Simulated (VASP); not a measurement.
# CaSnF4 (F-43m) in VASP: notebook

Runs on CaSnF4. Level: PBE. Tasks: single point, relaxation of cell and atoms.

Program: VASP 6.6.1. These are calculated values, not measurements. Logs are shortened: lines on timing, memory, paths and dates and some standing lists are left out, and cuts for length are marked.

### 1 The cell of the first run

Symmetry: F-43m, No. 216, cubic system. Conventional cell: a = 6.904 Å, b = 6.904 Å, c = 6.904 Å, α = 90.00°, β = 90.00°, γ = 90.00°. Ca (site symmetry -43m) has 12 F at 2.86 Å and 4 Sn at 2.99 Å within 3.8 Å. Sn (site symmetry -43m) has 12 F at 2.86 Å and 4 Ca at 2.99 Å within 3.8 Å. F (site symmetry 3m) has 6 F at 2.44 Å and 3 Ca at 2.86 Å and 3 Sn at 2.86 Å within 3.2 Å.

The cell was generated, and may not be a known phase.

### 2 Single point, PBE

Contents of INCAR:

```
SYSTEM = CaSnF4
PREC = Accurate ; ENCUT = 520
EDIFF = 1E-6 ; ISMEAR = 0
SIGMA = 0.1 ; LREAL = .False.
LASPH = .True. ; NELM = 100
ALGO = Normal ; ISIF = 2
LWAVE = .False. ; LCHARG = .False.
GGA = PE ; NBANDS = 35
```

Contents of KPOINTS:

```
Automatic mesh
0
Gamma
  4 4 4
  0 0 0
```

Contents of POSCAR:

```
CaSnF4
1.0
    0.0000000000      3.4521887339      3.4521887339
    3.4521887339      0.0000000000      3.4521887339
    3.4521887339      3.4521887339      0.0000000000
Ca Sn F
1 1 4
Direct
    0.0000000000      0.0000000000      0.0000000000
    0.2500000000      0.2500000000      0.2500000000
    0.6250824574      0.6250824574      0.6250824574
    0.1247526277      0.6250824574      0.6250824574
    0.6250824574      0.1247526277      0.6250824574
    0.6250824574      0.6250824574      0.1247526277
```

Potentials or basis: VASP PAW PBE potentials, release 64 (Ca_sv, Sn_d, F).

Run with:

```console
$ cat potpaw_PBE.64/Ca_sv/POTCAR potpaw_PBE.64/Sn_d/POTCAR potpaw_PBE.64/F/POTCAR > POTCAR
$ mpirun -np 1 vasp_std > vasp.out
```

OUTCAR:

```text
SYSTEM = CaSnF4
   PREC = Accurate
   ENCUT = 520
   EDIFF = 1E-6
   ISMEAR = 0
   LREAL = .False.
   LASPH = .True.
   NELM = 100
   ISIF = 2
   GGA = PE

 ion  position               nearest neighbor table
   1  0.000  0.000  0.000-   2 2.99   2 2.99   2 2.99   2 2.99
   2  0.250  0.250  0.250-   1 2.99   1 2.99   1 2.99   1 2.99
   3  0.625  0.625  0.625-
   4  0.125  0.625  0.625-
   5  0.625  0.125  0.625-
   6  0.625  0.625  0.125-

  LATTYP: Found a face centered cubic cell.
 ALAT       =     6.9043774678

  Lattice vectors:

 A1 = (   0.0000000000,   3.4521887339,   3.4521887339)
 A2 = (   3.4521887339,   0.0000000000,   3.4521887339)
 A3 = (   3.4521887339,   3.4521887339,   0.0000000000)

Analysis of symmetry for initial positions (statically):
=====================================================================
 Subroutine PRICEL returns:
 Original cell was already a primitive cell.

 Routine SETGRP: Setting up the symmetry group for a
 face centered cubic supercell.

 Subroutine GETGRP returns: Found 24 space group operations
 (whereof 24 operations were pure point group operations)
 out of a pool of 48 trial point group operations.

The static configuration has the point symmetry T_d .

Analysis of symmetry for dynamics (positions and initial velocities):
=====================================================================
 Subroutine PRICEL returns:
 Original cell was already a primitive cell.

 Routine SETGRP: Setting up the symmetry group for a
 face centered cubic supercell.

 Subroutine GETGRP returns: Found 24 space group operations
 (whereof 24 operations were pure point group operations)
 out of a pool of 48 trial point group operations.

The dynamic configuration has the point symmetry T_d .

 Subroutine INISYM returns: Found 24 space group operations
 (whereof 24 operations are pure point group operations),
 and found     1 'primitive' translations

----------------------------------------------------------------------------------------

                                     Primitive cell

  volume of cell :      82.2837

  direct lattice vectors                    reciprocal lattice vectors
     0.000000000  3.452188734  3.452188734    -0.144835650  0.144835650  0.144835650
     3.452188734  0.000000000  3.452188734     0.144835650 -0.144835650  0.144835650
     3.452188734  3.452188734  0.000000000     0.144835650  0.144835650 -0.144835650

  length of vectors
     4.882132127  4.882132127  4.882132127     0.250862705  0.250862705  0.250862705

  position of ions in fractional coordinates (direct lattice)
     0.000000000  0.000000000  0.000000000
     0.250000000  0.250000000  0.250000000
     0.625082457  0.625082457  0.625082457
     0.124752628  0.625082457  0.625082457
     0.625082457  0.124752628  0.625082457
     0.625082457  0.625082457  0.124752628

  ion indices of the primitive-cell ions
   primitive index   ion index
                 1           1
                 2           2
                 3           3
                 4           4
                 5           5
                 6           6

----------------------------------------------------------------------------------------

 KPOINTS: Automatic mesh

Automatic generation of k-mesh.
 Grid dimensions read from file:
 generate k-points for:    4    4    4

 Generating k-lattice:

  Cartesian coordinates                     Fractional coordinates (reciprocal lattice)
    -0.036208913  0.036208913  0.036208913     0.250000000  0.000000000  0.000000000
     0.036208913 -0.036208913  0.036208913     0.000000000  0.250000000  0.000000000
     0.036208913  0.036208913 -0.036208913     0.000000000  0.000000000  0.250000000

  Length of vectors
     0.062715676  0.062715676  0.062715676

  Shift w.r.t. Gamma in fractional coordinates (k-lattice)
     0.000000000  0.000000000  0.000000000

 Subroutine IBZKPT returns following result:
 ===========================================

 Found      8 irreducible k-points:

 Following reciprocal coordinates:
            Coordinates               Weight
  0.000000  0.000000  0.000000      1.000000
  0.250000  0.000000  0.000000      8.000000
  0.500000  0.000000  0.000000      4.000000
  0.250000  0.250000  0.000000      6.000000
  0.500000  0.250000  0.000000     24.000000
 -0.250000  0.250000  0.000000     12.000000
  0.500000  0.500000  0.000000      3.000000
 -0.250000  0.500000  0.250000      6.000000
   k-points           NKPTS =      8   k-points in BZ     NKDIM =      8   number of bands    NBANDS=     35
   number of dos      NEDOS =    301   number of ions     NIONS =      6
   total plane-waves  NPLWV =  46656
   dimension x,y,z NGX =    36 NGY =   36 NGZ =   36
   dimension x,y,z NGXF=    72 NGYF=   72 NGZF=   72
   ions per type =               1   1   4
   NGX,Y,Z   is equivalent  to a cutoff of  12.26, 12.26, 12.26 a.u.
   NGXF,Y,Z  is equivalent  to a cutoff of  24.52, 24.52, 24.52 a.u.
 SYSTEM =  CaSnF4
   PREC   = accura    normal or accurate (medium, high low for compatibility)
   ISTART =      0    job   : 0-new  1-cont  2-samecut
   ICHARG =      2    charge: 1-file 2-atom 10-const
   ISPIN  =      1    spin polarized calculation?
   LNONCOLLINEAR =      F non collinear calculations
   LSORBIT =      F    spin-orbit coupling
   LASPH  =      T    aspherical Exc in radial PAW
   ENCUT  =  520.0 eV  38.22 Ry    6.18 a.u.   9.08  9.08  9.08*2*pi/ulx,y,z
   NELM   =    100;   NELMIN=  2; NELMDL= -5     # of ELM steps
   EDIFF  = 0.1E-05   stopping-criterion for ELM
   LREAL  =      F    real-space projection
   EDIFFG = 0.1E-04   stopping-criterion for IOM
   NSW    =      0    number of steps for IOM
   IBRION =     -1    ionic relax: 0-MD 1-quasi-New 2-CG
   NFREE  =      0    steps in history (QN), initial steepest desc. (CG)
   ISIF   =      2    stress and relaxation
   ISYM   =      2    0-nonsym 1-usesym 2-fastsym
   POTIM  = 0.5000    time-step for ionic-motion
   TEBEG  =    0.0;   TEEND  =   0.0 temperature during run
   PSTRESS=    0.0 pullay stress
   NELECT =      52.0000    total number of electrons
   NUPDOWN=      -1.0000    fix difference up-down
   EMIN   =  10.00;   EMAX   =-10.00  energy-range for DOS
   EFERMI =   0.00;   METHOD = LEGACY
   ISMEAR =     0;   SIGMA  =   0.10  broadening in eV -4-tet -1-fermi 0-gaus
   EFERMI_NEDOS =   21; number of points for ismear=-14 and -15
   IALGO  =     38    algorithm
   IMIX   =      4    mixing-type and parameters
     AMIX     =   0.40;   BMIX     =  1.00
     AMIX_MAG =   1.60;   BMIX_MAG =  1.00
  volume/ion in A,a.u.               =      13.71        92.55
  Fermi-wavevector in a.u.,A,eV,Ry     =   1.404876  2.654831 26.853511  1.973677
  Thomas-Fermi vector in A             =   2.527394
   LORBIT       =      0    0 simple, 1 ext, 2 COOP (PROOUT), +10 PAW based schemes
   GGA     = PE    functional components
   LHFCALC =     F    Hartree Fock is set to
   AEXX    =    0.0000 exact exchange contribution
   IVDW    =     0    specifies the selected vdW correction
   LEPSILON=     F    determine dielectric tensor
   LRPA    =     F    only Hartree local field effects (RPA)
 non-spin polarized calculation
 Gauss-broadening in eV      SIGMA  =   0.10
  energy-cutoff  :      520.00
  volume of cell :       82.28
 maximum number of plane-waves:      2252
   NGX = 19   NGY = 19   NGZ = 19

 number of electron      51.9999971 magnetization

 Free energy of the ion-electron system (eV)
  ---------------------------------------------------
  ext. energy  EPLUGINS =         0.00000000
  ---------------------------------------------------
  free energy    TOTEN  =       -22.65699439 eV

  energy without entropy =      -22.65699439  energy(sigma->0) =      -22.65699439

 E-fermi :   4.0902     XC(G=0): -10.4305

 val. band max:        3.5650255177   @ k =   0.0000   0.0000   0.0000
 cond. band min:       4.5326518412   @ k =   0.2500   0.0000   0.0000
 fundamental gap:      0.9676263235
 Fermi energy:         4.0902214109

 k-point     1 :       0.0000    0.0000    0.0000
  band No.  band energies     occupation
      1     -37.7231      2.00000
      2     -18.9655      2.00000
      3     -18.9655      2.00000
      4     -18.9655      2.00000
      5     -18.7295      2.00000
      6     -18.7295      2.00000
[... 27 lines left out ...]
     34       9.8617      0.00000
     35      11.7499      0.00000

 k-point     2 :       0.2500    0.0000    0.0000
  band No.  band energies     occupation
      1     -37.7227      2.00000
      2     -18.9508      2.00000
      3     -18.9508      2.00000
      4     -18.9452      2.00000
      5     -18.7346      2.00000
      6     -18.7346      2.00000
[... 27 lines left out ...]
     34       9.7909      0.00000
     35      12.3908      0.00000

 k-point     3 :       0.5000    0.0000    0.0000
  band No.  band energies     occupation
      1     -37.7222      2.00000
      2     -18.9375      2.00000
      3     -18.9375      2.00000
      4     -18.8405      2.00000
      5     -18.7771      2.00000
      6     -18.7368      2.00000
[... 27 lines left out ...]
     34       9.7128      0.00000
     35      11.9098      0.00000

 k-point     4 :       0.2500    0.2500    0.0000
  band No.  band energies     occupation
      1     -37.7225      2.00000
      2     -18.9470      2.00000
      3     -18.9409      2.00000
      4     -18.9409      2.00000
      5     -18.7531      2.00000
      6     -18.7284      2.00000
[... 27 lines left out ...]
     34       9.6453      0.00000
     35      13.0660      0.00000

 k-point     5 :       0.5000    0.2500    0.0000
  band No.  band energies     occupation
      1     -37.7221      2.00000
      2     -18.9419      2.00000
      3     -18.9216      2.00000
      4     -18.8480      2.00000
      5     -18.7607      2.00000
      6     -18.7334      2.00000
[... 27 lines left out ...]
     34       9.4256      0.00000
     35      12.4418      0.00000

 k-point     6 :      -0.2500    0.2500    0.0000
  band No.  band energies     occupation
      1     -37.7222      2.00000
      2     -18.9465      2.00000
      3     -18.9317      2.00000
      4     -18.8743      2.00000
      5     -18.7428      2.00000
      6     -18.7419      2.00000
[... 27 lines left out ...]
     34       9.5733      0.00000
     35      12.3876      0.00000

 k-point     7 :       0.5000    0.5000    0.0000
  band No.  band energies     occupation
      1     -37.7220      2.00000
      2     -18.9030      2.00000
      3     -18.9030      2.00000
      4     -18.8977      2.00000
      5     -18.7827      2.00000
      6     -18.7274      2.00000
[... 27 lines left out ...]
     34       9.0718      0.00000
     35      13.0893      0.00000

 k-point     8 :      -0.2500    0.5000    0.2500
  band No.  band energies     occupation
      1     -37.7220      2.00000
      2     -18.9519      2.00000
      3     -18.8985      2.00000
      4     -18.7852      2.00000
      5     -18.7633      2.00000
      6     -18.7609      2.00000
[... 27 lines left out ...]
     34       9.3448      0.00000
     35      12.2724      0.00000

------------------------ aborting loop because EDIFF is reached ----------------------------------------

  FORCE on cell =-STRESS in cart. coord.  units (eV):
  Direction    XX          YY          ZZ          XY          YZ          ZX
  --------------------------------------------------------------------------------------
  -------------------------------------------------------------------------------------
  Total       -0.1110224     -0.1110224     -0.1110224      0.0000000      0.0000000      0.0000000
  in kB       -2.1617613     -2.1617613     -2.1617613      0.0000000      0.0000000      0.0000000
  external PRESSURE =      -2.1617613 kB  Pullay stress =       0.0000000 kB

 VOLUME and BASIS-vectors are now :
 -----------------------------------------------------------------------------
  energy-cutoff  :      520.00
  volume of cell :       82.28
      direct lattice vectors                 reciprocal lattice vectors
     0.000000000  3.452188734  3.452188734    -0.144835650  0.144835650  0.144835650
     3.452188734  0.000000000  3.452188734     0.144835650 -0.144835650  0.144835650
     3.452188734  3.452188734  0.000000000     0.144835650  0.144835650 -0.144835650

 POSITION                                       TOTAL-FORCE (eV/Angst)
 -----------------------------------------------------------------------------------
      0.00000      0.00000      0.00000         0.000000      0.000000      0.000000
      1.72609      1.72609      1.72609         0.000000      0.000000      0.000000
      4.31581      4.31581      4.31581         0.000360      0.000360      0.000360
      4.31581      2.58857      2.58857         0.000360     -0.000360     -0.000360
      2.58857      4.31581      2.58857        -0.000360      0.000360     -0.000360
      2.58857      2.58857      4.31581        -0.000360     -0.000360      0.000360
 -----------------------------------------------------------------------------------
    total drift:                                0.000001      0.000001      0.000001

  FREE ENERGIE OF THE ION-ELECTRON SYSTEM (eV)
  ---------------------------------------------------
  free  energy   TOTEN  =       -22.6569943906 eV

  energy  without entropy=      -22.6569943905  energy(sigma->0) =      -22.65699439
```

Wall time 30 s (1 thread of Intel Xeon Platinum 8259CL at 2.50GHz (Skylake/Cascade Lake), shared host); peak memory 0.21 GiB.

What came out:

```yaml
Free_energy: -22.6570 eV
Pressure: -0.2 GPa
Band_gap_on_the_k_mesh: 0.97 eV (least direct gap 1.01 eV)
```

Caveat: spin-orbit coupling is left out, which moves the levels of the heavy elements.

### 3 Relaxation of cell and atoms, PBE

This run uses another cell than the first one, of 15.16 Å³/atom.

Contents of INCAR:

```
PREC = Accurate ; ENCUT = 600
EDIFF = 1E-6 ; ISMEAR = 0
SIGMA = 0.1 ; LREAL = F
LASPH = T ; NELM = 100
ALGO = Normal ; ISIF = 3
LWAVE = F ; LCHARG = F
GGA = PE ; IBRION = 2
NSW = 90 ; EDIFFG = -0.04
```

Contents of KPOINTS:

```
regular mesh
0
Gamma
  4 4 4
```

Contents of POSCAR:

```
CaSnF4
1.0
    0.0000000000      3.5697929600      3.5697929600
    3.5697929600      0.0000000000      3.5697929600
    3.5697929600      3.5697929600      0.0000000000
Ca Sn F
1 1 4
Direct
    0.0000000000      0.0000000000      0.0000000000
    0.2500000000      0.2500000000      0.2500000000
    0.6238817100      0.6238817100      0.6238817100
    0.1283548800      0.6238817100      0.6238817100
    0.6238817100      0.1283548800      0.6238817100
    0.6238817100      0.6238817100      0.1283548800
```

Potentials or basis: VASP PAW PBE potentials, release 64 (Ca_sv, Sn_d, F).

Run with:

```console
$ cat potpaw_PBE.64/Ca_sv/POTCAR potpaw_PBE.64/Sn_d/POTCAR potpaw_PBE.64/F/POTCAR > POTCAR
$ mpirun -np 1 vasp_std > vasp.out
```

It took 2.2 min on 1 thread of Intel Xeon Platinum 8259CL at 2.50GHz (Skylake/Cascade Lake), shared host; peak memory 0.26 GiB.

Results (log left out):

```yaml
Free_energy: -22.6878 eV
Relaxed_volume: 13.62 Å³/atom
Relaxed_cell: a = 4.871 Å, b = 4.871 Å, c = 4.871 Å, α = 60.00°, β = 60.00°, γ = 60.00°
Space_group_after_relaxing_to_0.1_Å: F-43m (No. 216)
Energy_gained_by_relaxing: 31.3 meV/atom
Ionic_steps: 4
Pressure_after_relaxing: 0.1 GPa
Largest_force_after_relaxing: 0.037 eV/Å
Band_gap_on_the_k_mesh: 0.98 eV (least direct gap 1.02 eV)
```

Forces on the atoms (eV/Å):
```
Ca   0.000  0.000  0.000
Sn   0.000  0.000  0.000
F    0.021  0.021  0.021
F    0.021 -0.021 -0.021
F   -0.021  0.021 -0.021
F   -0.021 -0.021  0.021
```

Step by step:
| step | energy change (eV) | largest force (eV/Å) | pressure (GPa) | volume (Å³) |
| --- | --- | --- | --- | --- |
| 1 | 0.0000 | 0.1964 | -5.77 | 90.98 |
| 2 | -0.1755 | 0.0866 | -1.69 | 83.98 |
| 3 | -0.1877 | 0.0412 | -0.04 | 81.89 |
| 4 | -0.1877 | 0.0370 | 0.12 | 81.71 |

Final structure:
```xyz
6
Lattice="0.0000 3.4442 3.4442 3.4442 0.0000 3.4442 3.4442 3.4442 0.0000" Properties=species:S:1:pos:R:3 pbc="T T T"
Ca    3.4442    0.0000    3.4442
Sn    1.7221    1.7221    1.7221
F     4.3046    4.3046    4.3046
F     4.3046    2.5837    2.5837
F     2.5837    4.3046    2.5837
F     2.5837    2.5837    4.3046
```

Levels at points of the mesh, in eV from the valence-band top:
```csv
k point,band 23,band 24,band 25,band 26,band 27,band 28,band 29,band 30
"(0.00, 0.00, 0.00)",-1.14,0.00,0.00,0.00,1.49,1.49,1.49,4.85
"(0.50, 0.00, 0.00)",-1.49,-1.13,-0.07,-0.07,1.25,2.12,2.12,4.49
"(0.50, 0.50, 0.00)",-2.02,-1.47,-0.18,-0.18,1.70,1.97,1.97,4.58
```

Caveat: spin-orbit coupling is left out, which moves the levels of the heavy elements.
